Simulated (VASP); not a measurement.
# PtSe2 (Sudovikovite): formation energy of interstitial B

Aim: the formation energy and local structure of interstitial B in PtSe2 (Sudovikovite). The start is a cell from a database of measured crystal structures.

Main program and level: VASP 6.6.1; PBEsol; plane waves and PAW (Pt, Se), in the first sound run; inputs show where later runs differ.

This is a report of a sequence of runs, with most program output left out.

The database entry behind the starting cell has ideal inner coordinates that were not refined, so it need not match the best structure at ambient conditions.

### Step 1. The host crystal

It takes space group P-3m1 (No. 164, trigonal). Conventional cell: a = 3.724 Å, b = 3.724 Å, c = 5.062 Å, α = 90.00°, β = 90.00°, γ = 120.00°. Nearest to Pt lie 6 Se at 2.49 Å. Se has 3 Pt at 2.49 Å nearest. Farther neighbours and most contacts between anions are not listed.

Structure file:

```cif
data_structure
_symmetry_space_group_name_H-M 'P 1'
_symmetry_Int_Tables_number 1
_cell_length_a 3.7240
_cell_length_b 3.7240
_cell_length_c 5.0620
_cell_angle_alpha 90.000
_cell_angle_beta 90.000
_cell_angle_gamma 120.000
_cell_volume 60.80
loop_
_atom_site_label
_atom_site_type_symbol
_atom_site_fract_x
_atom_site_fract_y
_atom_site_fract_z
_atom_site_occupancy
Pt1 Pt 0.00000 0.00000 0.00000 1
Se2 Se 0.66667 0.33333 0.75000 1
Se3 Se 0.33333 0.66667 0.25000 1
```

### Step 2. Relaxing the host crystal

First cell and atoms are relaxed at a raised cutoff, so that later runs start from this functional's own cell.

INCAR reads:

```
SYSTEM = PtSe2
PREC = Accurate
ENCUT = 350
EDIFF = 1E-06
NELM = 120
ISMEAR = 0
SIGMA = 0.05
LREAL = .FALSE.
ALGO = Normal
GGA = PS
NBANDS = 17
LASPH = .TRUE.
LORBIT = 11
LWAVE = .FALSE.
LCHARG = .FALSE.
KPAR = 4
IBRION = 2
NSW = 40
ISIF = 3
EDIFFG = -0.02
POTIM = 0.4
```

POSCAR reads:

```
PtSe2
1.0
    3.7240000000      0.0000000000      0.0000000000
   -1.8620000000      3.2250786037      0.0000000000
    0.0000000000      0.0000000000      5.0620000000
Pt Se
1 2
Direct
    0.0000000000      0.0000000000      0.0000000000
    0.6666666667      0.3333333333      0.7500000000
    0.3333333333      0.6666666667      0.2500000000
```

KPOINTS reads:

```
Automatic mesh
0
Gamma
6 6 4
0 0 0
```

Potentials, in the order of the species: Pt and Se (PBE family, release 64).

Launch:

```bash
> mpirun -np 4 vasp_std
```

Run time: 25 s. Hardware: 4 MPI ranks of Intel Xeon Platinum 8488C (Sapphire Rapids), shared host; peak memory 0.62 GiB.

The k-mesh is coarse for a metal. The PAW data sets were made with PBE, which is usual practice but a small mismatch for other functionals. The run keeps the 12 symmetry operations of its start, so it cannot find a distortion of lower symmetry.

Relaxation path:

| step | energy less that of the first step (eV) | largest force (eV/Å) | pressure (GPa) | volume (Å³) |
| --- | --- | --- | --- | --- |
| 1 | 0.0000 | 0.3362 | 2.06 | 60.80 |
| 2 | 0.0018 | 0.1354 | -2.80 | 62.65 |
| 3 | -0.0080 | 0.1062 | -0.33 | 61.66 |
| 4 | -0.0099 | 0.1073 | -0.35 | 61.49 |
| 5 | -0.0154 | 0.1025 | -0.32 | 60.96 |
| 6 | -0.0236 | 0.0226 | -0.15 | 59.90 |
| 7 | -0.0109 | 0.2216 | 0.76 | 57.77 |
| 8 | -0.0246 | 0.0020 | 0.07 | 59.50 |
| 9 | -0.0247 | 0.0109 | 0.11 | 59.38 |
| 10 | -0.0243 | 0.0479 | -0.54 | 59.59 |
| 11 | -0.0247 | 0.0211 | -0.07 | 59.44 |
| 12 | -0.0247 | 0.0198 | 0.13 | 59.37 |
| 13 | -0.0248 | 0.0021 | 0.02 | 59.40 |

| conventional cell, symmetrised | before | after | change |
| --- | --- | --- | --- |
| a (Å) | 3.724 | 3.755 | +0.8 % |
| b (Å) | 3.724 | 3.755 | +0.8 % |
| c (Å) | 5.062 | 4.865 | -3.9 % |
| volume (Å³/atom) | 20.27 | 19.80 | -2.3 % |

The atoms that moved most (Å, as changes of fractional coordinates times the final cell):

| atom | dx | dy | dz | length |
| --- | --- | --- | --- | --- |
| Se2 | 0.000 | 0.000 | -0.057 | 0.057 |
| Se3 | 0.000 | 0.000 | 0.057 | 0.057 |

The relaxed structure:

```xyz
3
Lattice="3.7546 0.0000 0.0000 -1.8773 3.2516 0.0000 0.0000 0.0000 4.8653" Properties=species:S:1:pos:R:3 pbc="T T T"
Pt    0.0000    0.0000    0.0000
Se    1.8773    1.0839    3.5915
Se    0.0000    2.1677    1.2738
```

Numbers from this step:

- electronic cycles: 90
- electrons: 22
- free energy (TOTEN): -15.91 eV
- energy at zero smearing: -15.91 eV
- Fermi energy: 6.587 eV
- metallic: yes

The run ended after 13 ionic steps, 0.025 eV below its first step, once forces and stress met EDIFFG = -0.02.

### Step 3. The perfect supercell

System of this step: PtSe2 (Sudovikovite). The structure is trigonal, space group P-3m1 (No. 164). The conventional cell has a = 3.755 Å, b = 3.755 Å, c = 4.865 Å, α = 90.00°, β = 90.00°, γ = 120.00°. Nearest to Pt lie 6 Se at 2.51 Å. Se has 3 Pt at 2.51 Å nearest. Farther neighbours and most contacts between anions are not listed.

The same cell, mesh and cutoff without the defect give the energy to subtract and, in a gapped host, the band edges to count from, so that most errors cancel.

INCAR reads:

```
SYSTEM = PtSe2
PREC = Normal
ENCUT = 320
EDIFF = 1E-05
NELM = 120
ISMEAR = 1
SIGMA = 0.2
LREAL = Auto
ALGO = Fast
GGA = PS
NBANDS = 160
LASPH = .TRUE.
LORBIT = 11
LWAVE = .FALSE.
LCHARG = .FALSE.
KPAR = 4
```

POSCAR reads:

```
PtSe2
1.0
   -5.6319574554      3.2516121530      4.8653305773
    5.6319574554     -3.2516121530      4.8653305773
    5.6319574554      9.7548364590    -14.5959917319
Pt Se
12 24
Direct
    0.0000000000      0.0000000000      0.0000000000
    0.5000000000      0.5000000000      0.0000000000
    0.5000000000      0.0000000000      0.1666666667
    0.0000000000      0.5000000000      0.1666666667
    0.0000000000      0.0000000000      0.3333333333
    0.5000000000      0.5000000000      0.3333333333
    0.5000000000      0.0000000000      0.5000000000
    0.0000000000      0.5000000000      0.5000000000
    0.0000000000      0.0000000000      0.6666666667
    0.5000000000      0.5000000000      0.6666666667
    0.5000000000      0.0000000000      0.8333333333
    0.0000000000      0.5000000000      0.8333333333
    0.5357608899      0.7024275566      0.1666666667
    0.0357608898      0.2024275566      0.1666666667
    0.0357608899      0.7024275566      0.3333333333
    0.5357608898      0.2024275566      0.3333333333
    0.5357608899      0.7024275566      0.5000000000
    0.0357608898      0.2024275565      0.5000000000
    0.0357608899      0.7024275566      0.6666666667
    0.5357608898      0.2024275566      0.6666666667
    0.5357608899      0.7024275566      0.8333333333
    0.0357608899      0.2024275566      0.8333333333
    0.0357608899      0.7024275566      0.0000000000
    0.5357608899      0.2024275566      0.0000000000
    0.4642391101      0.2975724434      0.1666666667
    0.9642391102      0.7975724434      0.1666666667
    0.9642391102      0.2975724435      0.3333333333
    0.4642391102      0.7975724434      0.3333333333
    0.4642391101      0.2975724434      0.5000000000
    0.9642391101      0.7975724434      0.5000000000
    0.9642391102      0.2975724435      0.6666666667
    0.4642391102      0.7975724434      0.6666666667
    0.4642391102      0.2975724435      0.8333333333
    0.9642391102      0.7975724435      0.8333333333
    0.9642391101      0.2975724434      0.0000000000
    0.4642391102      0.7975724435      0.0000000000
```

KPOINTS reads:

```
Automatic mesh
0
Gamma
4 4 4
0 0 0
```

Launch:

```bash
> mpirun -np 4 vasp_std
```

It took 4.3 min on 4 MPI ranks; peak memory 3.5 GiB; 17 min of CPU time.

Numbers from this step:

```yaml
electronic_cycles: 15
electrons: 264
free_energy_toten: -190.8499 eV
energy_at_zero_smearing: -190.8485 eV
fermi_energy: 6.590 eV
```

The host is treated as a metal, as its relaxation found a gap under 0.3 eV or none, and only the neutral defect is run.

### Step 4. Reference B

This step: PBEsol; plane waves and PAW (B) (VASP 6.6.1).

System of this step: B. Symmetry: R-3m, No. 166, trigonal system. Conventional cell: a = 4.898 Å, b = 4.898 Å, c = 12.524 Å, α = 90.00°, β = 90.00°, γ = 120.00°. B has 6 B at 1.67 to 1.80 Å nearest. Nearest to B lie 5 B at 1.77 to 1.80 Å.

The reference for B is its crystal, relaxed at the cutoff of the large cell.

INCAR reads:

```
SYSTEM = B
PREC = Normal
ENCUT = 320
EDIFF = 1E-05
NELM = 120
ISMEAR = 0
SIGMA = 0.1
LREAL = Auto
ALGO = Fast
GGA = PS
NBANDS = 30
LORBIT = 11
LWAVE = .FALSE.
LCHARG = .FALSE.
KPAR = 4
LASPH = .TRUE.
IBRION = 2
NSW = 25
ISIF = 3
EDIFFG = -0.02
POTIM = 0.4
```

POSCAR reads:

```
B
1.0
    2.4491963929      1.4140441968      4.1747204365
   -2.4491963929      1.4140441968      4.1747204365
    0.0000000000     -2.8280883935      4.1747204365
B
12
Direct
    0.0099700400      0.6542851200      0.0099700400
    0.0099700400      0.0099700400      0.6542851200
    0.6542851200      0.0099700400      0.0099700400
    0.3457148800      0.9900299600      0.9900299600
    0.9900299600      0.3457148800      0.9900299600
    0.9900299600      0.9900299600      0.3457148800
    0.2205655700      0.6316348300      0.2205655700
    0.2205655700      0.2205655700      0.6316348300
    0.6316348300      0.2205655700      0.2205655700
    0.3683651700      0.7794344300      0.7794344300
    0.7794344300      0.3683651700      0.7794344300
    0.7794344300      0.7794344300      0.3683651700
```

KPOINTS reads:

```
Automatic mesh
0
Gamma
7 7 7
0 0 0
```

PAW data sets: B (PBE family, release 64).

Launch:

```bash
> mpirun -np 4 vasp_std
```

The job ended after 26 s (4 MPI ranks; peak memory 0.64 GiB; 1.7 min of CPU time).

The gap is read on the k-mesh alone, so it is an upper bound where the band edges lie off the mesh.

The steps of the relaxation:

| step | energy less that of the first step (eV) | largest force (eV/Å) | pressure (GPa) | volume (Å³) |
| --- | --- | --- | --- | --- |
| 1 | 0.0000 | 0.1666 | -3.38 | 86.75 |
| 2 | -0.0202 | 0.1201 | 0.51 | 85.23 |
| 3 | -0.0202 | 0.1203 | 0.54 | 85.21 |
| 4 | -0.0222 | 0.0707 | -0.08 | 85.22 |
| 5 | -0.0224 | 0.0444 | 0.07 | 85.22 |
| 6 | -0.0227 | 0.0282 | -0.06 | 85.25 |
| 7 | -0.0227 | 0.0178 | -0.03 | 85.24 |

| conventional cell, symmetrised | before | after | change |
| --- | --- | --- | --- |
| a (Å) | 4.898 | 4.866 | -0.7 % |
| b (Å) | 4.898 | 4.866 | -0.7 % |
| c (Å) | 12.524 | 12.472 | -0.4 % |
| volume (Å³/atom) | 7.23 | 7.10 | -1.7 % |

The atoms that moved most (Å, as changes of fractional coordinates times the final cell):

| atom | dx | dy | dz | length |
| --- | --- | --- | --- | --- |
| B8 | 0.000 | 0.011 | 0.002 | 0.011 |
| B12 | 0.000 | -0.011 | -0.002 | 0.011 |
| B7 | 0.009 | -0.005 | 0.002 | 0.011 |
| B9 | -0.009 | -0.005 | 0.002 | 0.011 |
| B10 | 0.009 | 0.005 | -0.002 | 0.011 |
| B11 | -0.009 | 0.005 | -0.002 | 0.011 |
| B4 | 0.003 | 0.002 | -0.003 | 0.005 |
| B5 | -0.003 | 0.002 | -0.003 | 0.005 |

Final coordinates:

```xyz
12
Lattice="2.4330 1.4047 4.1572 -2.4330 1.4047 4.1572 0.0000 -2.8094 4.1572" Properties=species:S:1:pos:R:3 pbc="T T T"
B    -1.5643    0.9032    2.8063
B     0.0000   -1.8063    2.8063
B     1.5643    0.9032    2.8063
B    -1.5643   -0.9032    9.6653
B     1.5643   -0.9032    9.6653
B     0.0000    1.8063    9.6653
B    -0.9908    0.5720    4.4617
B     0.0000   -1.1441    4.4617
B     0.9908    0.5720    4.4617
B    -0.9908   -0.5720    8.0100
B     0.9908   -0.5720    8.0100
B     0.0000    1.1441    8.0100
```

This step gave:

```yaml
electronic_cycles: 33
electrons: 36
free_energy_toten: -84.3974 eV
fermi_energy: 6.570 eV
metallic: no
gap_on_the_k_mesh: 1.296 eV
least_direct_gap_on_the_k_mesh: 1.617 eV
```

The run ended after 7 ionic steps, 0.023 eV below its first step, once forces and stress met EDIFFG = -0.02.

Energy at zero smearing: -84.39736 eV.

### Step 5. Reference Pt

This step: PBEsol; plane waves and PAW (Pt) (VASP 6.6.1).

System of this step: Pt. It takes space group Fm-3m (No. 225, cubic). The conventional cell has a = 3.920 Å, b = 3.920 Å, c = 3.920 Å, α = 90.00°, β = 90.00°, γ = 90.00°. Nearest to Pt lie 12 Pt at 2.77 Å.

Pt is not exchanged here; its energy serves the host's formation enthalpy.

INCAR reads:

```
SYSTEM = Pt
PREC = Normal
ENCUT = 320
EDIFF = 1E-05
NELM = 120
ISMEAR = 1
SIGMA = 0.1
LREAL = Auto
ALGO = Fast
GGA = PS
NBANDS = 11
LASPH = .TRUE.
LORBIT = 11
LWAVE = .FALSE.
LCHARG = .FALSE.
KPAR = 4
IBRION = 2
NSW = 25
ISIF = 3
EDIFFG = -0.02
POTIM = 0.4
```

POSCAR reads:

```
Pt
1.0
    0.0000000000      1.9600000000      1.9600000000
    1.9600000000      0.0000000000      1.9600000000
    1.9600000000      1.9600000000      0.0000000000
Pt
1
Direct
    0.0000000000      0.0000000000      0.0000000000
```

KPOINTS reads:

```
Automatic mesh
0
Gamma
12 12 12
0 0 0
```

The projector-augmented-wave data sets are Pt (PBE family, release 64).

Launch:

```bash
> mpirun -np 4 vasp_std
```

The job ended after 3.4 s (4 MPI ranks; peak memory 0.4 GiB; 11 s of CPU time).

The run keeps the 48 symmetry operations of its start, so it cannot find a distortion of lower symmetry.

Relaxation path:

| step | energy less that of the first step (eV) | largest force (eV/Å) | pressure (GPa) | volume (Å³) |
| --- | --- | --- | --- | --- |
| 1 | 0.0000 | 0.0000 | -1.65 | 15.06 |
| 2 | 0.0010 | 0.0000 | 3.05 | 14.79 |
| 3 | -0.0006 | 0.0000 | -0.02 | 14.96 |

| conventional cell, symmetrised | before | after | change |
| --- | --- | --- | --- |
| a (Å) | 3.920 | 3.911 | -0.2 % |
| b (Å) | 3.920 | 3.911 | -0.2 % |
| c (Å) | 3.920 | 3.911 | -0.2 % |
| volume (Å³/atom) | 15.06 | 14.96 | -0.7 % |

The relaxed structure:

```
Pt
1.0
     0.00000    1.95549    1.95549
     1.95549    0.00000    1.95549
     1.95549    1.95549    0.00000
Pt
1
Cartesian
  0.0000 0.0000 0.0000
```

Numbers from this step:

- electronic cycles: 22
- electrons: 10
- free energy (TOTEN): -6.968 eV
- energy at zero smearing: -6.967 eV
- Fermi energy: 11.29 eV
- metallic: yes

The run ended after 3 ionic steps, 0.001 eV below its first step, once forces and stress met EDIFFG = -0.02.

Energy at zero smearing: -6.96724 eV.

### Step 6. Reference Se

This step: PBEsol; plane waves and PAW (Se) (VASP 6.6.1).

System of this step: Se. Symmetry: P3_121, No. 152, trigonal system. Conventional cell: a = 4.505 Å, b = 4.505 Å, c = 4.979 Å, α = 90.00°, β = 90.00°, γ = 120.00°. Nearest to Se lie 2 Se at 2.38 Å.

Se is not exchanged here; its energy serves the host's formation enthalpy.

INCAR reads:

```
SYSTEM = Se
PREC = Normal
ENCUT = 320
EDIFF = 1E-05
NELM = 120
ISMEAR = 0
SIGMA = 0.1
LREAL = Auto
ALGO = Fast
GGA = PS
NBANDS = 15
LORBIT = 11
LWAVE = .FALSE.
LCHARG = .FALSE.
KPAR = 4
LASPH = .TRUE.
IBRION = 2
NSW = 25
ISIF = 3
EDIFFG = -0.02
POTIM = 0.4
```

POSCAR reads:

```
Se
1.0
    4.5048207049      0.0000000000      0.0000000000
   -2.2524103524      3.9012891699      0.0000000000
    0.0000000000      0.0000000000      4.9787963167
Se
3
Direct
    0.2178929800      0.0000000000      0.3333333300
    0.0000000000      0.2178929800      0.6666666700
    0.7821070200      0.7821070200      0.0000000000
```

KPOINTS reads:

```
Automatic mesh
0
Gamma
7 7 6
0 0 0
```

Potentials, in the order of the species: Se (PBE family, release 64).

Launch:

```bash
> mpirun -np 4 vasp_std
```

It took 38 s on 4 MPI ranks; peak memory 0.62 GiB; 2.5 min of CPU time.

After so large a change of volume the plane waves of the start cell no longer fit, so the final stress carries a basis-set error. The run keeps the 6 symmetry operations of its start, so it cannot find a distortion of lower symmetry.

The steps of the relaxation (22 of 24):

| step | energy less that of the first step (eV) | largest force (eV/Å) | pressure (GPa) | volume (Å³) |
| --- | --- | --- | --- | --- |
| 1 | 0.0000 | 0.1943 | -0.71 | 87.50 |
| 2 | -0.0111 | 0.2212 | -0.54 | 86.20 |
| 3 | -0.0396 | 0.3187 | 0.24 | 82.38 |
| 4 | -0.0576 | 0.5536 | 2.78 | 75.04 |
| 5 | -0.0599 | 0.5428 | 2.74 | 74.85 |
| 6 | -0.0660 | 0.4961 | 2.72 | 74.28 |
| 8 | -0.0841 | 0.2972 | 2.98 | 70.91 |
| 9 | -0.0942 | 0.2261 | 2.36 | 71.42 |
| 10 | -0.1119 | 0.0381 | 0.76 | 72.98 |
| 11 | -0.0965 | 0.3006 | -2.25 | 76.17 |
| 12 | -0.1144 | 0.0690 | -0.22 | 73.90 |
| 13 | -0.1144 | 0.0607 | -0.14 | 73.83 |
| 14 | -0.1153 | 0.0574 | -0.15 | 73.81 |
| 15 | -0.1176 | 0.0394 | -0.15 | 73.76 |
| 16 | -0.1210 | 0.0023 | -0.15 | 73.65 |
| 17 | -0.1216 | 0.0868 | -0.15 | 73.41 |
| 19 | -0.1227 | 0.0522 | -0.10 | 73.32 |
| 20 | -0.1237 | 0.0596 | 0.11 | 72.72 |
| 21 | -0.1234 | 0.0669 | 0.60 | 71.53 |
| 22 | -0.1240 | 0.0641 | 0.34 | 72.20 |
| 23 | -0.1242 | 0.0496 | 0.23 | 72.17 |
| 24 | -0.1245 | 0.0120 | 0.09 | 72.08 |

| conventional cell, symmetrised | before | after | change |
| --- | --- | --- | --- |
| a (Å) | 4.505 | 4.027 | -10.6 % |
| b (Å) | 4.505 | 4.027 | -10.6 % |
| c (Å) | 4.979 | 5.132 | +3.1 % |
| volume (Å³/atom) | 29.17 | 24.03 | -17.6 % |

The atoms that moved most (Å, as changes of fractional coordinates times the final cell):

| atom | dx | dy | dz | length |
| --- | --- | --- | --- | --- |
| Se2 | -0.064 | 0.111 | 0.000 | 0.128 |
| Se3 | -0.064 | -0.111 | 0.000 | 0.128 |
| Se1 | 0.128 | 0.000 | 0.000 | 0.128 |

The relaxed structure:

```cif
data_structure
_symmetry_space_group_name_H-M 'P 1'
_symmetry_Int_Tables_number 1
_cell_length_a 4.0269
_cell_length_b 4.0269
_cell_length_c 5.1325
_cell_angle_alpha 90.000
_cell_angle_beta 90.000
_cell_angle_gamma 120.000
_cell_volume 72.08
loop_
_atom_site_label
_atom_site_type_symbol
_atom_site_fract_x
_atom_site_fract_y
_atom_site_fract_z
_atom_site_occupancy
Se1 Se 0.24977 0.00000 0.33333 1
Se2 Se 0.00000 0.24977 0.66667 1
Se3 Se 0.75023 0.75023 0.00000 1
```

Numbers from this step:

- electronic cycles: 136
- electrons: 18
- free energy (TOTEN): -11.56 eV
- Fermi energy: 4.192 eV
- metallic: no
- gap on the k-mesh: 0.8971 eV
- least direct gap on the k-mesh: 1.105 eV

The run ended after 24 ionic steps, 0.125 eV below its first step, once forces and stress met EDIFFG = -0.02.

Energy at zero smearing: -11.56101 eV.

[end of part 1 of 2]

[Lines on the potential files, build, host, timing and source positions are cut from VASP's logs without a mark.]

[Logs are printed without paths, hosts, clocks, repeated set-up lines and the standing remarks that a program may print on its own settings, such as how far it seeks lower states.]

[Hosts, paths, dates, database ids (printed as entryN), source tags and the programs' standing remarks are cut or masked in the printed files.]

[Runs that stopped without an error message from VASP are left out.]

[In band tables of VASP the shares of atoms and orbitals are scaled to a sum of 1 inside the atoms' spheres.]
